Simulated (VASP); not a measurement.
# TaRu (Cmmm) in VASP: single point with r2SCAN

Aim: the single point of TaRu with r2SCAN.

All numbers are computed with VASP 6.6.1; they aren't measurements. Logs are shortened: lines on timing, memory, paths and dates and some standing lists are left out, and cuts for length are marked.

### Step 1. The cell of the first run

It takes space group Cmmm (No. 65, orthorhombic). The conventional cell has a = 4.423 Å, b = 4.592 Å, c = 3.187 Å, α = 90.00°, β = 90.00°, γ = 90.00°. Within 3.6 Å of Ta (site symmetry mmm) lie 8 Ru at 2.73 to 2.79 Å and 6 Ta at 3.19 Å. Within 3.6 Å of Ru (site symmetry mmm) lie 8 Ta at 2.73 to 2.79 Å and 6 Ru at 3.19 Å.

### Step 2. Single point, r2SCAN (strain +0.0375 x Voigt [0, 0, 0, 0, 1, 0])

Input file POSCAR:

```
TaRu
1.0
    3.1870000000      0.0000000000      0.0597562500
    0.0000000000      3.1870000000      0.0000000000
    0.0597562500      0.0000000000      3.1870000000
Ta Ru
1 1
Direct
    0.5000000000      0.5000000000      0.5000000000
    0.0000000000      0.0000000000      0.0000000000
```

Input file INCAR.step1:

```
SYSTEM = TaRu
PREC = Accurate
ENCUT = 520
ISMEAR = 0
SIGMA = 0.15
LREAL = .FALSE.
LASPH = .TRUE.
NELM = 60
NBANDS = 20
GGA = PE
ALGO = Normal
EDIFF = 1E-4
LWAVE = .TRUE.
LCHARG = .FALSE.
```

Input file INCAR.step2:

```
SYSTEM = TaRu
PREC = Accurate
ENCUT = 520
EDIFF = 1E-6
ISMEAR = 0
SIGMA = 0.15
LREAL = .FALSE.
LASPH = .TRUE.
NELM = 60
ALGO = Normal
ISIF = 2
LWAVE = .FALSE.
LCHARG = .FALSE.
METAGGA = R2SCAN
LMIXTAU = .TRUE.
NBANDS = 20
ISTART = 1
```

Input file KPOINTS:

```
Automatic mesh
0
G
  16 16 16
  0 0 0
```

Potentials or basis: VASP PAW PBE potentials, release 64 (Ta_pv, Ru_pv).

The run is started by

```bash
> cat potpaw_PBE.64/Ta_pv/POTCAR potpaw_PBE.64/Ru_pv/POTCAR > POTCAR
> cp INCAR.step1 INCAR
> mpirun -np 1 vasp_std > vasp.out
> cp INCAR.step2 INCAR
> mpirun -np 1 vasp_std > vasp.out
```

OUTCAR:

```text
SYSTEM = TaRu
   PREC = Accurate
   ENCUT = 520
   EDIFF = 1E-6
   ISMEAR = 0
   LREAL = .FALSE.
   LASPH = .TRUE.
   NELM = 60
   ISIF = 2
   METAGGA = R2SCAN
   ISTART = 1

 ion  position               nearest neighbor table
   1  0.500  0.500  0.500-   2 2.73   2 2.73   2 2.73   2 2.73   2 2.79   2 2.79   2 2.79   2 2.79

   2  0.000  0.000  0.000-   1 2.73   1 2.73   1 2.73   1 2.73   1 2.79   1 2.79   1 2.79   1 2.79

  LATTYP: Found a base centered orthorhombic cell.
 ALAT       =     4.4225905241
 B/A-ratio  =     1.0382165605
 C/A-ratio  =     0.7206183757

  Lattice vectors:

 A1 = (  -3.1870000000,   0.0000000000,  -0.0597562500)
 A2 = (   0.0597562500,   0.0000000000,   3.1870000000)
 A3 = (   0.0000000000,   3.1870000000,   0.0000000000)

Analysis of symmetry for initial positions (statically):
=====================================================================
 Subroutine PRICEL returns:
 Original cell was already a primitive cell.

 Routine SETGRP: Setting up the symmetry group for a
 base centered orthorhombic supercell.

 Subroutine GETGRP returns: Found  8 space group operations
 (whereof  8 operations were pure point group operations)
 out of a pool of  8 trial point group operations.

The static configuration has the point symmetry D_2h.

Analysis of symmetry for dynamics (positions and initial velocities):
=====================================================================
 Subroutine PRICEL returns:
 Original cell was already a primitive cell.

 Routine SETGRP: Setting up the symmetry group for a
 base centered orthorhombic supercell.

 Subroutine GETGRP returns: Found  8 space group operations
 (whereof  8 operations were pure point group operations)
 out of a pool of  8 trial point group operations.

The dynamic configuration has the point symmetry D_2h.

 Subroutine INISYM returns: Found  8 space group operations
 (whereof  8 operations are pure point group operations),
 and found     1 'primitive' translations

----------------------------------------------------------------------------------------

                                     Primitive cell

  volume of cell :      32.3589

  direct lattice vectors                    reciprocal lattice vectors
     3.187000000  0.000000000  0.059756250     0.313885060  0.000000000 -0.005885345
     0.000000000  3.187000000  0.000000000     0.000000000  0.313774710  0.000000000
     0.059756250  0.000000000  3.187000000    -0.005885345  0.000000000  0.313885060

  length of vectors
     3.187560166  3.187000000  3.187560166     0.313940230  0.313774710  0.313940230

  position of ions in fractional coordinates (direct lattice)
     0.500000000  0.500000000  0.500000000
     0.000000000  0.000000000  0.000000000

  ion indices of the primitive-cell ions
   primitive index   ion index
                 1           1
                 2           2

----------------------------------------------------------------------------------------

 KPOINTS: Automatic mesh

Automatic generation of k-mesh.
 Grid dimensions read from file:
 generate k-points for:   16   16   16

 Generating k-lattice:

  Cartesian coordinates                     Fractional coordinates (reciprocal lattice)
     0.019617816  0.000000000 -0.000367834     0.062500000  0.000000000  0.000000000
     0.000000000  0.019610919  0.000000000     0.000000000  0.062500000  0.000000000
    -0.000367834  0.000000000  0.019617816     0.000000000  0.000000000  0.062500000

  Length of vectors
     0.019621264  0.019610919  0.019621264

  Shift w.r.t. Gamma in fractional coordinates (k-lattice)
     0.000000000  0.000000000  0.000000000

 Subroutine IBZKPT returns following result:
 ===========================================

 Found    657 irreducible k-points:

 Following reciprocal coordinates:
            Coordinates               Weight
  0.000000  0.000000  0.000000      1.000000
  0.062500  0.000000  0.000000      4.000000
  0.125000  0.000000  0.000000      4.000000
  0.187500  0.000000  0.000000      4.000000
  0.250000  0.000000  0.000000      4.000000
  0.312500  0.000000  0.000000      4.000000
[... 16 lines left out ...]
  0.250000  0.125000  0.000000      8.000000
  0.312500  0.125000  0.000000      8.000000
 [... further k-points ...]
   k-points           NKPTS =    657   k-points in BZ     NKDIM =    657   number of bands    NBANDS=     20
   number of dos      NEDOS =    301   number of ions     NIONS =      2
   total plane-waves  NPLWV =  13824
   dimension x,y,z NGX =    24 NGY =   24 NGZ =   24
   dimension x,y,z NGXF=    48 NGYF=   48 NGZF=   48
   ions per type =               1   1
   NGX,Y,Z   is equivalent  to a cutoff of  12.52, 12.52, 12.52 a.u.
   NGXF,Y,Z  is equivalent  to a cutoff of  25.03, 25.04, 25.03 a.u.
 SYSTEM =  TaRu
   PREC   = accura    normal or accurate (medium, high low for compatibility)
   ISTART =      1    job   : 0-new  1-cont  2-samecut
   ICHARG =      0    charge: 1-file 2-atom 10-const
   ISPIN  =      1    spin polarized calculation?
   LNONCOLLINEAR =      F non collinear calculations
   LSORBIT =      F    spin-orbit coupling
   LASPH  =      T    aspherical Exc in radial PAW
   ENCUT  =  520.0 eV  38.22 Ry    6.18 a.u.   5.93  5.93  5.93*2*pi/ulx,y,z
   NELM   =     60;   NELMIN=  2; NELMDL=  0     # of ELM steps
   EDIFF  = 0.1E-05   stopping-criterion for ELM
   LREAL  =      F    real-space projection
   EDIFFG = 0.1E-04   stopping-criterion for IOM
   NSW    =      0    number of steps for IOM
   IBRION =     -1    ionic relax: 0-MD 1-quasi-New 2-CG
   NFREE  =      0    steps in history (QN), initial steepest desc. (CG)
   ISIF   =      2    stress and relaxation
   ISYM   =      2    0-nonsym 1-usesym 2-fastsym
   POTIM  = 0.5000    time-step for ionic-motion
   TEBEG  =    0.0;   TEEND  =   0.0 temperature during run
   PSTRESS=    0.0 pullay stress
   NELECT =      25.0000    total number of electrons
   NUPDOWN=      -1.0000    fix difference up-down
   EMIN   =  10.00;   EMAX   =-10.00  energy-range for DOS
   EFERMI =   0.00;   METHOD = LEGACY
   ISMEAR =     0;   SIGMA  =   0.15  broadening in eV -4-tet -1-fermi 0-gaus
   EFERMI_NEDOS =   21; number of points for ismear=-14 and -15
   IALGO  =     38    algorithm
   IMIX   =      4    mixing-type and parameters
     AMIX     =   0.40;   BMIX     =  1.00
     AMIX_MAG =   1.60;   BMIX_MAG =  1.00
  volume/ion in A,a.u.               =      16.18       109.18
  Fermi-wavevector in a.u.,A,eV,Ry     =   1.502186  2.838720 30.702395  2.256562
  Thomas-Fermi vector in A             =   2.613459
   LORBIT       =      0    0 simple, 1 ext, 2 COOP (PROOUT), +10 PAW based schemes
   METAGGA = R2SCAN    functional components
   LHFCALC =     F    Hartree Fock is set to
   AEXX    =    0.0000 exact exchange contribution
   IVDW    =     0    specifies the selected vdW correction
   LEPSILON=     F    determine dielectric tensor
   LRPA    =     F    only Hartree local field effects (RPA)
 non-spin polarized calculation
 Gauss-broadening in eV      SIGMA  =   0.15
  energy-cutoff  :      520.00
  volume of cell :       32.36
 maximum number of plane-waves:       898
   NGX = 11   NGY = 11   NGZ = 11

 number of electron      24.9999994 magnetization

 Free energy of the ion-electron system (eV)
  ---------------------------------------------------
  ext. energy  EPLUGINS =         0.00000000
  ---------------------------------------------------
  free energy    TOTEN  =       -74.61582964 eV

  energy without entropy =      -74.57929632  energy(sigma->0) =      -74.59756298

 E-fermi :   9.2906     XC(G=0): -14.3376

 val. band max:        9.2903701527   @ k =   0.5000   0.1250   0.3750
 cond. band min:       9.2913134457   @ k =  -0.4375   0.0000   0.3125
 fundamental gap:      0.0009432929
 Fermi energy:         9.2905813692

 k-point     1 :       0.0000    0.0000    0.0000
  band No.  band energies     occupation
      1     -35.3912      2.00000
      2     -35.3595      2.00000
      3     -35.3282      2.00000
      4     -27.1271      2.00000
      5     -27.1154      2.00000
      6     -27.1086      2.00000
[... 12 lines left out ...]
     19      17.5141      0.00000
     20      17.7072      0.00000

 k-point     2 :       0.0625    0.0000    0.0000
  band No.  band energies     occupation
      1     -35.3926      2.00000
      2     -35.3588      2.00000
      3     -35.3299      2.00000
      4     -27.1358      2.00000
      5     -27.1155      2.00000
      6     -27.1130      2.00000
[... 12 lines left out ...]
     19      17.6915      0.00000
     20      17.9246      0.00000

 k-point     3 :       0.1250    0.0000    0.0000
  band No.  band energies     occupation
      1     -35.3976      2.00000
      2     -35.3566      2.00000
      3     -35.3338      2.00000
      4     -27.1701      2.00000
      5     -27.1163      2.00000
      6     -27.1156      2.00000
[... 12 lines left out ...]
     19      17.6831      0.00000
     20      18.9076      0.00000

 k-point     4 :       0.1875    0.0000    0.0000
  band No.  band energies     occupation
      1     -35.4075      2.00000
      2     -35.3534      2.00000
      3     -35.3371      2.00000
      4     -27.2247      2.00000
      5     -27.1173      2.00000
      6     -27.1158      2.00000
[... 12 lines left out ...]
     19      17.6831      0.00000
     20      19.2517      0.00000

 k-point     5 :       0.2500    0.0000    0.0000
  band No.  band energies     occupation
      1     -35.4218      2.00000
      2     -35.3497      2.00000
      3     -35.3383      2.00000
      4     -27.2891      2.00000
      5     -27.1179      2.00000
      6     -27.1160      2.00000
[... 12 lines left out ...]
     19      17.6831      0.00000
     20      19.2520      0.00000
[... 353 lines left out ...]
      6     -27.1154      2.00000
[... 12 lines left out ...]
     19      17.6824      0.00000
     20      18.2549      0.00000

 k-point    22 :       0.1875    0.1250    0.0000
  band No.  band energies     occupation
      1     -35.4063      2.00000
      2     -35.3693      2.00000
      3     -35.3349      2.00000
      4     -27.2241      2.00000
      5     -27.1589      2.00000
      6     -27.1158      2.00000
[... 12 lines left out ...]
     19      17.6830      0.00000
     20      19.0485      0.00000

 k-point    23 :       0.2500    0.1250    0.0000
  band No.  band energies     occupation
      1     -35.4216      2.00000
      2     -35.3665      2.00000
      3     -35.3363      2.00000
      4     -27.2845      2.00000
      5     -27.1580      2.00000
      6     -27.1155      2.00000
[... 12 lines left out ...]
     19      17.6830      0.00000
     20      19.2475      0.00000

 k-point    24 :       0.3125    0.1250    0.0000
  band No.  band energies     occupation
      1     -35.4385      2.00000
      2     -35.3638      2.00000
      3     -35.3357      2.00000
      4     -27.3451      2.00000
      5     -27.1565      2.00000
      6     -27.1150      2.00000
[... 12 lines left out ...]
     19      17.6830      0.00000
     20      19.2500      0.00000

 [... further k-points ...]

------------------------ aborting loop because EDIFF is reached ----------------------------------------

  FORCE on cell =-STRESS in cart. coord.  units (eV):
  Direction    XX          YY          ZZ          XY          YZ          ZX
  --------------------------------------------------------------------------------------
  -------------------------------------------------------------------------------------
  Total       -1.2798767     -1.2821315     -1.2798767      0.0000000      0.0000000     -0.5782208
  in kB      -63.3702203    -63.4818651    -63.3702203      0.0000000      0.0000000    -28.6293045
  external PRESSURE =     -63.4074353 kB  Pullay stress =       0.0000000 kB

 VOLUME and BASIS-vectors are now :
 -----------------------------------------------------------------------------
  energy-cutoff  :      520.00
  volume of cell :       32.36
      direct lattice vectors                 reciprocal lattice vectors
     3.187000000  0.000000000  0.059756250     0.313885060  0.000000000 -0.005885345
     0.000000000  3.187000000  0.000000000     0.000000000  0.313774710  0.000000000
     0.059756250  0.000000000  3.187000000    -0.005885345  0.000000000  0.313885060

 POSITION                                       TOTAL-FORCE (eV/Angst)
 -----------------------------------------------------------------------------------
      1.62338      1.59350      1.62338         0.000000      0.000000      0.000000
      0.00000      0.00000      0.00000        -0.000000      0.000000      0.000000
 -----------------------------------------------------------------------------------
    total drift:                               -0.000000      0.000000     -0.000000

  FREE ENERGIE OF THE ION-ELECTRON SYSTEM (eV)
  ---------------------------------------------------
  free  energy   TOTEN  =       -74.6158296396 eV

  energy  without entropy=      -74.5792963152  energy(sigma->0) =      -74.59756298
```

Wall time 4.7 min (1 thread of Intel Xeon 6975P-C (Granite Rapids), shared host); peak memory 0.5 GiB.

Results:

```
Free energy            : -74.6158 eV
Pressure               : -6.3 GPa
Band gap on the k mesh : zero (an odd number of electrons rules out a gap without spin polarisation)
```

Levels at points of the mesh, in eV from the Fermi level:
| k point | band 9 | band 10 | band 11 | band 12 | band 13 | band 14 | band 15 | band 16 |
| --- | --- | --- | --- | --- | --- | --- | --- | --- |
| (0.00, 0.00, 0.00) | -6.13 | -2.81 | -2.58 | -2.30 | 1.06 | 1.08 | 3.83 | 4.06 |
| (0.50, 0.00, 0.00) | -4.01 | -2.61 | -2.60 | -2.45 | -1.58 | -0.05 | -0.03 | 0.80 |
| (0.00, 0.50, 0.00) | -4.00 | -2.63 | -2.59 | -2.44 | -1.59 | -0.10 | 0.01 | 0.79 |
| (0.50, 0.50, 0.00) | -4.30 | -4.30 | -0.36 | 0.11 | 0.28 | 0.29 | 1.63 | 4.18 |
| (0.50, 0.00, 0.50) | -4.41 | -4.19 | -0.38 | -0.02 | 0.10 | 0.60 | 1.66 | 4.15 |
| (0.50, 0.50, 0.50) | -4.01 | -3.24 | -3.13 | -3.01 | -0.28 | -0.28 | 4.35 | 4.36 |

Caveat: the cell differs from its parent crystal (strain +0.0375 x Voigt [0, 0, 0, 0, 1, 0]); the cell stands under tension; the PAW data sets were made with another functional, which shifts forces and pressure a little; spin-orbit coupling is left out, which moves the levels of the heavy elements.
